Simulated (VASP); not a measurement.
# YSi2Ni2 (I4/mmm) in VASP: a series of runs, part 2 of 2

VASP 6.6.1.

## (3) Single point, PBEsol (14.12 Å³/atom)

This run uses another cell than the first one, of 14.12 Å³/atom.

File INCAR:

```
SYSTEM = YSi2Ni2
PREC = Accurate
ENCUT = 520
EDIFF = 1E-6
ISMEAR = 0
SIGMA = 0.1
LREAL = .FALSE.
LASPH = .TRUE.
NELM = 80
ALGO = Fast
ISIF = 2
LWAVE = .FALSE.
LCHARG = .FALSE.
GGA = PS
NBANDS = 28
```

File KPOINTS:

```
Automatic mesh
0
G
  12 12 12
  0 0 0
```

File POSCAR:

```
YSi2Ni2
1.0
   -1.9396902752      1.9396902752      4.6897592670
    1.9396902752     -1.9396902752      4.6897592670
    1.9396902752      1.9396902752     -4.6897592670
Y Si Ni
1 2 2
Direct
    0.0000000000      0.0000000000      0.0000000000
    0.3735195639      0.3735195639      0.0000000000
    0.6264804361      0.6264804361      0.0000000000
    0.7500000000      0.2500000000      0.5000000000
    0.2500000000      0.7500000000      0.5000000000
```

Potentials or basis: VASP PAW PBE potentials, release 64 (Y_sv, Si, Ni).

Started as:

```console
> cat potpaw_PBE.64/Y_sv/POTCAR potpaw_PBE.64/Si/POTCAR potpaw_PBE.64/Ni/POTCAR > POTCAR
> mpirun -np 1 vasp_std > vasp.out
```

OUTCAR:

```text
SYSTEM = YSi2Ni2
   PREC = Accurate
   ENCUT = 520
   EDIFF = 1E-6
   ISMEAR = 0
   LREAL = .FALSE.
   LASPH = .TRUE.
   NELM = 80
   ISIF = 2
   GGA = PS

 ion  position               nearest neighbor table
   1  0.000  0.000  0.000-   3 2.99   2 2.99   3 2.99   2 2.99   3 2.99   2 2.99   2 2.99   3 2.99
                             5 3.04   4 3.04   5 3.04   4 3.04   4 3.04   4 3.04   5 3.04   5 3.04
   2  0.374  0.374  0.000-   5 2.26   4 2.26   4 2.26   5 2.26   3 2.37   1 2.99   1 2.99   1 2.99
                             1 2.99   1 3.50
   3  0.626  0.626  0.000-   5 2.26   4 2.26   4 2.26   5 2.26   2 2.37   1 2.99   1 2.99   1 2.99
                             1 2.99   1 3.50
   4  0.750  0.250  0.500-   2 2.26   3 2.26   2 2.26   3 2.26   5 2.74   5 2.74   5 2.74   5 2.74
                             1 3.04   1 3.04   1 3.04   1 3.04
   5  0.250  0.750  0.500-   2 2.26   3 2.26   2 2.26   3 2.26   4 2.74   4 2.74   4 2.74   4 2.74
                             1 3.04   1 3.04   1 3.04   1 3.04

  LATTYP: Found a body centered tetragonal cell.
 ALAT       =     3.8793805504
 C/A-ratio  =     2.4177876886

  Lattice vectors:

 A1 = (  -1.9396902752,   1.9396902752,   4.6897592670)
 A2 = (   1.9396902752,  -1.9396902752,   4.6897592670)
 A3 = (   1.9396902752,   1.9396902752,  -4.6897592670)

Analysis of symmetry for initial positions (statically):
=====================================================================
 Subroutine PRICEL returns:
 Original cell was already a primitive cell.

 Routine SETGRP: Setting up the symmetry group for a
 body centered tetragonal supercell.

 Subroutine GETGRP returns: Found 16 space group operations
 (whereof 16 operations were pure point group operations)
 out of a pool of 16 trial point group operations.

The static configuration has the point symmetry D_4h.

Analysis of symmetry for dynamics (positions and initial velocities):
=====================================================================
 Subroutine PRICEL returns:
 Original cell was already a primitive cell.

 Routine SETGRP: Setting up the symmetry group for a
 body centered tetragonal supercell.

 Subroutine GETGRP returns: Found 16 space group operations
 (whereof 16 operations were pure point group operations)
 out of a pool of 16 trial point group operations.

The dynamic configuration has the point symmetry D_4h.

 Subroutine INISYM returns: Found 16 space group operations
 (whereof 16 operations are pure point group operations),
 and found     1 'primitive' translations

----------------------------------------------------------------------------------------

                                     Primitive cell

  volume of cell :      70.5790

  direct lattice vectors                    reciprocal lattice vectors
    -1.939690275  1.939690275  4.689759267     0.000000000  0.257773113  0.106615281
     1.939690275 -1.939690275  4.689759267     0.257773113  0.000000000  0.106615281
     1.939690275  1.939690275 -4.689759267     0.257773113  0.257773113  0.000000000

  length of vectors
     5.433105807  5.433105807  5.433105807     0.278951243  0.278951243  0.364546232

  position of ions in fractional coordinates (direct lattice)
     0.000000000  0.000000000  0.000000000
     0.373519564  0.373519564  0.000000000
     0.626480436  0.626480436  0.000000000
     0.750000000  0.250000000  0.500000000
     0.250000000  0.750000000  0.500000000
[... 40 lines left out ...]
  0.250000 -0.000000  0.000000      8.000000
  0.333333 -0.000000  0.000000      8.000000
  0.416667 -0.000000  0.000000      8.000000
[... 16 lines left out ...]
  0.500000  0.166667  0.000000     16.000000
 -0.416667  0.166667 -0.000000     16.000000
 [... further k-points ...]
   k-points           NKPTS =    163   k-points in BZ     NKDIM =    163   number of bands    NBANDS=     28
   number of dos      NEDOS =    301   number of ions     NIONS =      5
   total plane-waves  NPLWV =  64000
   dimension x,y,z NGX =    40 NGY =   40 NGZ =   40
   dimension x,y,z NGXF=    80 NGYF=   80 NGZF=   80
   ions per type =               1   2   2
   NGX,Y,Z   is equivalent  to a cutoff of  12.24, 12.24, 12.24 a.u.
   NGXF,Y,Z  is equivalent  to a cutoff of  24.48, 24.48, 24.48 a.u.
 SYSTEM =  YSi2Ni2
   PREC   = accura    normal or accurate (medium, high low for compatibility)
   ISTART =      0    job   : 0-new  1-cont  2-samecut
   ICHARG =      2    charge: 1-file 2-atom 10-const
   ISPIN  =      1    spin polarized calculation?
   LNONCOLLINEAR =      F non collinear calculations
   LSORBIT =      F    spin-orbit coupling
   LASPH  =      T    aspherical Exc in radial PAW
   ENCUT  =  520.0 eV  38.22 Ry    6.18 a.u.  10.10 10.10 10.10*2*pi/ulx,y,z
   NELM   =     80;   NELMIN=  2; NELMDL= -5     # of ELM steps
   EDIFF  = 0.1E-05   stopping-criterion for ELM
   LREAL  =      F    real-space projection
   EDIFFG = 0.1E-04   stopping-criterion for IOM
   NSW    =      0    number of steps for IOM
   IBRION =     -1    ionic relax: 0-MD 1-quasi-New 2-CG
   NFREE  =      0    steps in history (QN), initial steepest desc. (CG)
   ISIF   =      2    stress and relaxation
   ISYM   =      2    0-nonsym 1-usesym 2-fastsym
   POTIM  = 0.5000    time-step for ionic-motion
   TEBEG  =    0.0;   TEEND  =   0.0 temperature during run
   PSTRESS=    0.0 pullay stress
   NELECT =      39.0000    total number of electrons
   NUPDOWN=      -1.0000    fix difference up-down
   EMIN   =  10.00;   EMAX   =-10.00  energy-range for DOS
   EFERMI =   0.00;   METHOD = LEGACY
   ISMEAR =     0;   SIGMA  =   0.10  broadening in eV -4-tet -1-fermi 0-gaus
   EFERMI_NEDOS =   21; number of points for ismear=-14 and -15
   IALGO  =     68    algorithm
   IMIX   =      4    mixing-type and parameters
     AMIX     =   0.40;   BMIX     =  1.00
     AMIX_MAG =   1.60;   BMIX_MAG =  1.00
  volume/ion in A,a.u.               =      14.12        95.26
  Fermi-wavevector in a.u.,A,eV,Ry     =   1.343398  2.538654 24.554670  1.804717
  Thomas-Fermi vector in A             =   2.471475
   LORBIT       =      0    0 simple, 1 ext, 2 COOP (PROOUT), +10 PAW based schemes
   GGA     = PS    functional components
   LHFCALC =     F    Hartree Fock is set to
   AEXX    =    0.0000 exact exchange contribution
   IVDW    =     0    specifies the selected vdW correction
   LEPSILON=     F    determine dielectric tensor
   LRPA    =     F    only Hartree local field effects (RPA)
 non-spin polarized calculation
 RMM-DIIS sequential band-by-band and
 Gauss-broadening in eV      SIGMA  =   0.10
  energy-cutoff  :      520.00
  volume of cell :       70.58
 maximum number of plane-waves:      1919
   NGX = 21   NGY = 21   NGZ = 21

 number of electron      38.9999988 magnetization

 Free energy of the ion-electron system (eV)
  ---------------------------------------------------
  ext. energy  EPLUGINS =         0.00000000
  ---------------------------------------------------
  free energy    TOTEN  =       -35.19824276 eV

  energy without entropy =      -35.18158322  energy(sigma->0) =      -35.18991299

 E-fermi :   8.2830     XC(G=0): -11.9696

 val. band max:        8.2807138442   @ k =  -0.3333  -0.4167   0.3333
 cond. band min:       8.2843178188   @ k =   0.3333  -0.0000   0.0000
 fundamental gap:      0.0036039746
 Fermi energy:         8.2829833504

 k-point     1 :       0.0000    0.0000    0.0000
  band No.  band energies     occupation
      1     -33.3965      2.00000
      2     -13.5358      2.00000
      3     -13.4487      2.00000
      4     -13.4487      2.00000
      5      -2.9946      2.00000
      6       1.6511      2.00000
[... 733 lines left out ...]
     27      14.1123      0.00000
     28      15.7346      0.00000

 [... further k-points ...]

------------------------ aborting loop because EDIFF is reached ----------------------------------------

  FORCE on cell =-STRESS in cart. coord.  units (eV):
  Direction    XX          YY          ZZ          XY          YZ          ZX
  --------------------------------------------------------------------------------------
  -------------------------------------------------------------------------------------
  Total        2.2109399      2.2109399      2.1059598      0.0000000      0.0000000      0.0000000
  in kB       50.1894236     50.1894236     47.8063240      0.0000000      0.0000000      0.0000000
  external PRESSURE =      49.3950571 kB  Pullay stress =       0.0000000 kB

 VOLUME and BASIS-vectors are now :
 -----------------------------------------------------------------------------
  energy-cutoff  :      520.00
  volume of cell :       70.58
      direct lattice vectors                 reciprocal lattice vectors
    -1.939690275  1.939690275  4.689759267     0.000000000  0.257773113  0.106615281
     1.939690275 -1.939690275  4.689759267     0.257773113  0.000000000  0.106615281
     1.939690275  1.939690275 -4.689759267     0.257773113  0.257773113  0.000000000

 POSITION                                       TOTAL-FORCE (eV/Angst)
 -----------------------------------------------------------------------------------
      0.00000      0.00000      0.00000         0.000000      0.000000     -0.000000
      0.00000      0.00000      3.50343         0.000000      0.000000      0.016071
      0.00000      0.00000      5.87608        -0.000000     -0.000000     -0.016071
      0.00000      1.93969      2.34488         0.000000      0.000000      0.000000
      1.93969      0.00000      2.34488         0.000000      0.000000      0.000000
 -----------------------------------------------------------------------------------
    total drift:                                0.000000     -0.000000     -0.000000

  FREE ENERGIE OF THE ION-ELECTRON SYSTEM (eV)
  ---------------------------------------------------
  free  energy   TOTEN  =       -35.1982427623 eV

  energy  without entropy=      -35.1815832153  energy(sigma->0) =      -35.18991299
```

stdout:

```text
POSCAR found type information on POSCAR Y SiNi
 POSCAR found :  3 types and       5 ions
 scaLAPACK will be used
 -----------------------------------------------------------------------------
|                                                                             |
|                                                                             |
|     You enforced a specific xc type in the INCAR file but a different       |
|     I HOPE YOU KNOW WHAT YOU ARE DOING!                                     |
|                                                                             |
 -----------------------------------------------------------------------------

 LDA part: xc-table for (Slater+PW92), standard interpolation
 POSCAR, INCAR and KPOINTS ok, starting setup
 FFT: planning ... GRIDC
 FFT: planning ... GRID_SOFT
 FFT: planning ... GRID
 WAVECAR not read
 entering main loop
WARNING in EDDRMM: call to ZHEGV failed, returncode =   8  4     10
WARNING in EDDRMM: call to ZHEGV failed, returncode =   8  4      5
WARNING in EDDRMM: call to ZHEGV failed, returncode =   6  3      5
WARNING in EDDRMM: call to ZHEGV failed, returncode =   8  4     26
WARNING in EDDRMM: call to ZHEGV failed, returncode =   6  3     19
WARNING in EDDRMM: call to ZHEGV failed, returncode =   6  3     25
WARNING in EDDRMM: call to ZHEGV failed, returncode =   6  3     20
WARNING in EDDRMM: call to ZHEGV failed, returncode =   6  3     20
WARNING in EDDRMM: call to ZHEGV failed, returncode =   8  4     17
WARNING in EDDRMM: call to ZHEGV failed, returncode =   8  4     16
WARNING in EDDRMM: call to ZHEGV failed, returncode =   6  3     18
WARNING in EDDRMM: call to ZHEGV failed, returncode =   6  3     15
```

Wall time 11 min (1 thread of Intel Xeon Platinum 8259CL at 2.50GHz (Skylake/Cascade Lake), shared host); peak memory 0.52 GiB.

What came out:

```
Free energy            : -35.1982 eV
Pressure               : 4.9 GPa
Largest force          : 0.016 eV/Å
Band gap on the k mesh : zero (an odd number of electrons rules out a gap without spin polarisation)
```

Forces in eV/Å, atoms in the order of the input:
```
Y    0.000  0.000  0.000
Si   0.000  0.000  0.016
Si   0.000  0.000 -0.016
Ni   0.000  0.000  0.000
Ni   0.000  0.000  0.000
```

Caveat: the cell stands under pressure; the PAW data sets were made with another functional, which shifts forces and pressure a little. Spin polarisation is off, so any magnetic state and its effect on volume and gap are missing.
